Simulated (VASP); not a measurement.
# CmAs: a set of VASP runs, part 2 of 3

Aim: see what CmAs gives as the level of theory, the job and the settings change. Left out of this account: 3 further runs (bands with LAK and optics: it ended without a result to show; vcrelax: its energy ran away). The start is a cell from a database of measured crystal structures.

VASP 6.6.1, plane waves and PAW; the level of theory is named at each step.

Still holding for the runs below: The cell holds one magnetic atom, so no antiferromagnetic order fits into it. The k-mesh is coarse for a metal.

So far, pressure (GPa): step 2 (reference run, PBE) 0.485; step 3 (self-consistent run (LDA, through ASE), changed input) -5.54.

## (4) Full relaxation (PBE + rVV10 + U, through ASE)

This step: PBE with rVV10, DFT+U (Cm f 4 eV), spin-polarised from a ferromagnetic start (one magnetic atom a cell); plane waves and PAW (Cm, As) (VASP 6.6.1).

Properties are meant for the cell that this level of theory prefers, so cell and atoms are relaxed first (ISIF = 3) until forces and stress are small; EDIFFG sets the threshold. LUSE_VDW switches on a nonlocal correlation term for dispersion. A Hubbard U penalises fractional filling of the localised shell, which semilocal functionals favour.

run.py reads:

```python
import numpy as np
from ase.calculators.vasp import Vasp
from ase.io import read

atoms = read('CmAs.cif')

calc = Vasp(
    xc='pbe',
    pp='PBE',
    prec='Accurate',
    encut=400,
    ediff=1e-06,
    nelm=100,
    ismear=0,
    sigma=0.05,
    lreal=False,
    algo='Normal',
    luse_vdw=True,
    bparam=10.0,
    cparam=0.0093,
    ispin=2,
    ldau=True,
    ldautype=2,
    ldaul=[3, -1],
    ldauu=[4.0, 0.0],
    ldauj=[0.0, 0.0],
    ldauprint=1,
    lasph=True,
    lmaxmix=6,
    lorbit=11,
    lwave=False,
    lcharg=False,
    ibrion=2,
    nsw=60,
    isif=3,
    ediffg=-0.01,
    pp_version='64',
    setups={'Cm': '', 'As': ''},
    kpts=(7, 7, 7),
    gamma=True,
    txt='vasp.out',
    custom={'IVDW_NL': '2'},
    magmom=[7.0, 0.0],
)
atoms.calc = calc

print("energy (eV):", round(atoms.get_potential_energy(), 6))
print("Fermi level (eV):", round(calc.get_fermi_level(), 4))
print("forces (eV/A):")
print(np.round(atoms.get_forces(), 4))
print("stress (GPa, Voigt, tension positive):", np.round(atoms.get_stress() * 160.21766, 3))
print("magnetic moment (muB):", round(atoms.get_magnetic_moment(), 3))
print("cell (A, degrees):", np.round(atoms.cell.cellpar(), 4))
print("volume (A^3):", round(atoms.get_volume(), 4))
print("positions:")
print(np.round(atoms.get_scaled_positions(), 5))
```

CmAs.cif reads:

```cif
data_CmAs
_cell_length_a 4.17263712
_cell_length_b 4.17263712
_cell_length_c 4.17263712
_cell_angle_alpha 60.00000000
_cell_angle_beta 60.00000000
_cell_angle_gamma 60.00000000
_space_group_name_H-M_alt 'P1'
_space_group_name_Hall 'P 1'
_space_group_IT_number 1
loop_
_space_group_symop_operation_xyz
'x,y,z'
loop_
_atom_site_label
_atom_site_type_symbol
_atom_site_symmetry_multiplicity
_atom_site_Wyckoff_symbol
_atom_site_fract_x
_atom_site_fract_y
_atom_site_fract_z
_atom_site_occupancy
Cm1 Cm 1 a 0.5000000000 0.5000000000 0.5000000000 1
As1 As 1 a 0.0000000000 0.0000000000 0.0000000000 1
```

Potentials, in the order of the species: Cm and As (PBE family, release 64).

Run with:

```bash
export ASE_VASP_COMMAND="mpirun -np 1 vasp_std"
python run.py
```

The log of the run:

```text
energy (eV): -23.851436
Fermi level (eV): 7.1431
forces (eV/A):
[[-0. -0.  0.]
 [ 0.  0.  0.]]
stress (GPa, Voigt, tension positive): [ 0.003  0.003  0.003 -0.    -0.    -0.   ]
magnetic moment (muB): 6.983
cell (A, degrees): [ 4.198  4.198  4.198 60.    60.    60.   ]
volume (A^3): 52.3144
positions:
[[0.5 0.5 0.5]
 [0.  0.  0. ]]
```

The job ended after 3.9 min (1 MPI rank of AMD EPYC 7R43, shared host; peak memory 0.27 GiB).

ASE turned this into the INCAR:

```
ENCUT = 400.000000
SIGMA = 0.050000
BPARAM = 10.000000
CPARAM = 0.009300
EDIFF = 1.00e-06
EDIFFG = -1.00e-02
ALGO = Normal
GGA = PE
PREC = Accurate
IBRION = 2
ISIF = 3
ISMEAR = 0
ISPIN = 2
LDAUPRINT = 1
LDAUTYPE = 2
LMAXMIX = 6
LORBIT = 11
NELM = 100
NSW = 60
LDAUL = 3 -1
MAGMOM = 1*7.0000 1*0.0000
LDAUU = 4.0 0.0
LDAUJ = 0.0 0.0
LASPH = .TRUE.
LCHARG = .FALSE.
LDAU = .TRUE.
LUSE_VDW = .TRUE.
LWAVE = .FALSE.
LREAL = .FALSE.
IVDW_NL = 2  # <Custom ASE key>
```

ASE turned this into the KPOINTS:

```
KPOINTS created by Atomic Simulation Environment
0
Gamma
7 7 7
0 0 0
```

vasp.out:

```text
[banner, memory and clock lines left out]
running    1 mpi-ranks, on    1 nodes
 distrk:  each k-point on    1 cores,    1 groups
 distr:  one band on    1 cores,    1 groups

 POSCAR found type information on POSCAR CmAs
 POSCAR found :  2 types and       2 ions
|                                                                             |
|               ----> ADVICE to this user running VASP <----                  |
|                                                                             |
|     You have switched on vdW-DFT.                                           |
|     This routine was written and supplied by Jiri Klimes. We recommend      |
|     that you carefully read and cite the following publications:            |
|       J. Klimes, D.R. Bowler, A. Michelides                                 |
|          J. Phys.: Cond Matt. 22 022201 (2010)                              |
|       J. Klimes, D.R. Bowler, A. Michelides                                 |
|          Phys. Rev. B. 83, 195131 (2011)                                    |
|     and references therein.                                                 |
|                                                                             |

 LDA part: xc-table for (Slater+PW92), standard interpolation
 POSCAR, INCAR and KPOINTS ok, starting setup
 FFT: planning ... GRIDC
 FFT: planning ... GRID_SOFT
 FFT: planning ... GRID
 WAVECAR not read
 entering main loop
       N       E                     dE             d eps       ncg     rms          rms(c)
Total rVV10 correction in eV:      0.7122224    27.5036282
DAV:   1     0.148988008609E+03    0.14899E+03   -0.96054E+03  1520   0.127E+03
DAV:   2     0.723612232948E+00   -0.14826E+03   -0.14136E+03  1817   0.256E+02
DAV:   3    -0.202247710723E+02   -0.20948E+02   -0.20387E+02  1689   0.953E+01
DAV:   4    -0.219294064589E+02   -0.17046E+01   -0.16955E+01  2675   0.219E+01
DAV:   5    -0.219486244776E+02   -0.19218E-01   -0.19205E-01  1829   0.216E+00    0.291E+01
Total rVV10 correction in eV:      0.7639771    27.5036280
DAV:   6    -0.261117366702E+02   -0.41631E+01   -0.61113E+01  2011   0.798E+01    0.417E+01
Total rVV10 correction in eV:      0.7569364    27.5036280
DAV:   7    -0.246150675443E+02    0.14967E+01   -0.62600E+00  2107   0.211E+01    0.223E+01
Total rVV10 correction in eV:      0.7669804    27.5036280
DAV:   8    -0.236805328883E+02    0.93453E+00   -0.35033E+00  2337   0.239E+01    0.122E+01
Total rVV10 correction in eV:      0.7693467    27.5036280
DAV:   9    -0.238568580445E+02   -0.17633E+00   -0.88976E-01  2116   0.596E+00    0.675E+00
Total rVV10 correction in eV:      0.7681789    27.5036280
DAV:  10    -0.238392485457E+02    0.17609E-01   -0.93493E-02  2535   0.269E+00    0.530E+00
Total rVV10 correction in eV:      0.7666889    27.5036280
DAV:  11    -0.238385454284E+02    0.70312E-03   -0.13222E-02  2263   0.829E-01    0.359E+00
Total rVV10 correction in eV:      0.7643669    27.5036280
DAV:  12    -0.238465043675E+02   -0.79589E-02   -0.19012E-02  2072   0.138E+00    0.199E+00
Total rVV10 correction in eV:      0.7639154    27.5036280
DAV:  13    -0.238470443755E+02   -0.54001E-03   -0.32600E-03  2204   0.390E-01    0.128E+00
Total rVV10 correction in eV:      0.7632059    27.5036280
DAV:  14    -0.238475773343E+02   -0.53296E-03   -0.39264E-03  2059   0.702E-01    0.283E-01
Total rVV10 correction in eV:      0.7633328    27.5036280
DAV:  15    -0.238476608414E+02   -0.83507E-04   -0.31848E-04  2072   0.133E-01    0.142E-01
Total rVV10 correction in eV:      0.7633899    27.5036280
DAV:  16    -0.238476666576E+02   -0.58163E-05   -0.20273E-05  2255   0.314E-02    0.404E-02
Total rVV10 correction in eV:      0.7633915    27.5036280
DAV:  17    -0.238476654987E+02    0.11589E-05   -0.96500E-06  2133   0.292E-02    0.373E-02
Total rVV10 correction in eV:      0.7634123    27.5036280
DAV:  18    -0.238476641064E+02    0.13924E-05   -0.30370E-06  1675   0.140E-02    0.144E-02
Total rVV10 correction in eV:      0.7634284    27.5036280
DAV:  19    -0.238476638577E+02    0.24869E-06   -0.59486E-07   938   0.620E-03
Total rVV10 correction in eV:      0.7634344    27.5036280
Total rVV10 correction in eV:      0.7634315    27.5036280
   1 F= -.23847664E+02 E0= -.23847443E+02  d E =-.238477E+02  mag=     6.9768
 curvature:   0.00 expect dE= 0.000E+00 dE for cont linesearch  0.000E+00
 trial: gam= 0.00000 g(F)=  0.645E-58 g(S)=  0.133E-01 ort = 0.000E+00 (trialstep = 0.100E+01)
 search vector abs. value=  0.133E-01
 bond charge predicted
       N       E                     dE             d eps       ncg     rms          rms(c)
Total rVV10 correction in eV:      0.7621526    27.5036280
DAV:   1    -0.243745293921E+02   -0.52687E+00   -0.71623E+00  2497   0.212E+01    0.769E+00
Total rVV10 correction in eV:      0.7711002    27.5036280
DAV:   2    -0.238157890765E+02    0.55874E+00   -0.19378E+00  2518   0.122E+01    0.160E+00
Total rVV10 correction in eV:      0.7742451    27.5036280
DAV:   3    -0.238046201807E+02    0.11169E-01   -0.29212E-01  2594   0.273E+00    0.174E+00
Total rVV10 correction in eV:      0.7744756    27.5036280
DAV:   4    -0.238173090037E+02   -0.12689E-01   -0.26419E-02  2439   0.114E+00    0.927E-01
Total rVV10 correction in eV:      0.7747734    27.5036280
DAV:   5    -0.238273822866E+02   -0.10073E-01   -0.90280E-03  2853   0.531E-01    0.853E-01
Total rVV10 correction in eV:      0.7754263    27.5036280
DAV:   6    -0.238454599126E+02   -0.18078E-01   -0.21016E-02  2589   0.105E+00    0.340E-01
Total rVV10 correction in eV:      0.7757133    27.5036280
DAV:   7    -0.238490198436E+02   -0.35599E-02   -0.69255E-03  2877   0.437E-01    0.216E-01
Total rVV10 correction in eV:      0.7757753    27.5036280
DAV:   8    -0.238495776749E+02   -0.55783E-03   -0.78823E-04  2608   0.192E-01    0.968E-02
Total rVV10 correction in eV:      0.7757767    27.5036280
DAV:   9    -0.238496320768E+02   -0.54402E-04   -0.99549E-05  2247   0.614E-02    0.410E-02
Total rVV10 correction in eV:      0.7757678    27.5036280
DAV:  10    -0.238496400132E+02   -0.79364E-05   -0.16137E-05  2546   0.175E-02    0.143E-02
Total rVV10 correction in eV:      0.7757714    27.5036280
DAV:  11    -0.238496410994E+02   -0.10861E-05   -0.35437E-06  2090   0.104E-02    0.379E-03
Total rVV10 correction in eV:      0.7757717    27.5036280
DAV:  12    -0.238496409711E+02    0.12827E-06   -0.43218E-07  1069   0.474E-03
Total rVV10 correction in eV:      0.7757714    27.5036280
Total rVV10 correction in eV:      0.7757716    27.5036280
   2 F= -.23849641E+02 E0= -.23849448E+02  d E =-.197711E-02  mag=     6.9868
 trial-energy change:   -0.001977  1 .order   -0.001990   -0.013333    0.009354
 step:   0.5877(harm=  0.5877)  dis= 0.00000  next Energy=   -23.851582 (dE=-0.392E-02)
 bond charge predicted
       N       E                     dE             d eps       ncg     rms          rms(c)
Total rVV10 correction in eV:      0.7763111    27.5036280
DAV:   1    -0.239328028837E+02   -0.83162E-01   -0.11584E+00  2499   0.836E+00    0.371E+00
Total rVV10 correction in eV:      0.7723766    27.5036279
DAV:   2    -0.238497467340E+02    0.83056E-01   -0.23720E-01  2459   0.513E+00    0.999E-01
Total rVV10 correction in eV:      0.7712955    27.5036279
DAV:   3    -0.238455422878E+02    0.42044E-02   -0.56938E-02  2447   0.125E+00    0.527E-01
Total rVV10 correction in eV:      0.7711436    27.5036279
DAV:   4    -0.238476697053E+02   -0.21274E-02   -0.84705E-03  2726   0.614E-01    0.378E-01
Total rVV10 correction in eV:      0.7710448    27.5036279
DAV:   5    -0.238488260213E+02   -0.11563E-02   -0.10751E-03  2662   0.158E-01    0.285E-01
Total rVV10 correction in eV:      0.7709243    27.5036279
DAV:   6    -0.238502009580E+02   -0.13749E-02   -0.95945E-04  2764   0.162E-01    0.216E-01
Total rVV10 correction in eV:      0.7707524    27.5036279
DAV:   7    -0.238514621623E+02   -0.12612E-02   -0.20421E-03  2755   0.277E-01    0.123E-01
Total rVV10 correction in eV:      0.7707065    27.5036279
DAV:   8    -0.238515812956E+02   -0.11913E-03   -0.34836E-04  2873   0.120E-01    0.557E-02
Total rVV10 correction in eV:      0.7707245    27.5036279
DAV:   9    -0.238515761666E+02    0.51290E-05   -0.16073E-05  1908   0.279E-02    0.265E-02
Total rVV10 correction in eV:      0.7707314    27.5036279
DAV:  10    -0.238515772920E+02   -0.11254E-05   -0.14213E-06  1488   0.730E-03    0.852E-03
Total rVV10 correction in eV:      0.7707327    27.5036279
DAV:  11    -0.238515759435E+02    0.13484E-05   -0.34010E-07   898   0.556E-03    0.301E-03
Total rVV10 correction in eV:      0.7707340    27.5036279
DAV:  12    -0.238515760091E+02   -0.65600E-07   -0.25934E-07   890   0.294E-03
Total rVV10 correction in eV:      0.7707350    27.5036279
Total rVV10 correction in eV:      0.7707346    27.5036279
   3 F= -.23851576E+02 E0= -.23851436E+02  d E =-.391215E-02  mag=     6.9829
 curvature:  -0.29 expect dE=-0.277E-07 dE for cont linesearch -0.277E-07
 trial: gam= 0.00000 g(F)=  0.602E-59 g(S)=  0.942E-07 ort =-0.354E-04 (trialstep = 0.918E+00)
 search vector abs. value=  0.943E-07
 reached required accuracy - stopping structural energy minimisation
```

(Continued in part 3 of 3.)

[Lines on the potential files, build, host, timing and source positions are cut from VASP's logs without a mark.]

[Logs are printed without paths, hosts, clocks, repeated set-up lines and the standing remarks that a program may print on its own settings, such as how far it seeks lower states.]

[Hosts, paths, dates, database ids (printed as entryN), source tags and the programs' standing remarks are cut or masked in the printed files.]

[A measured line is paired with the nearest computed mode of its activity, which favours agreement.]

[In band tables of VASP the shares of atoms and orbitals are scaled to a sum of 1 inside the atoms' spheres.]
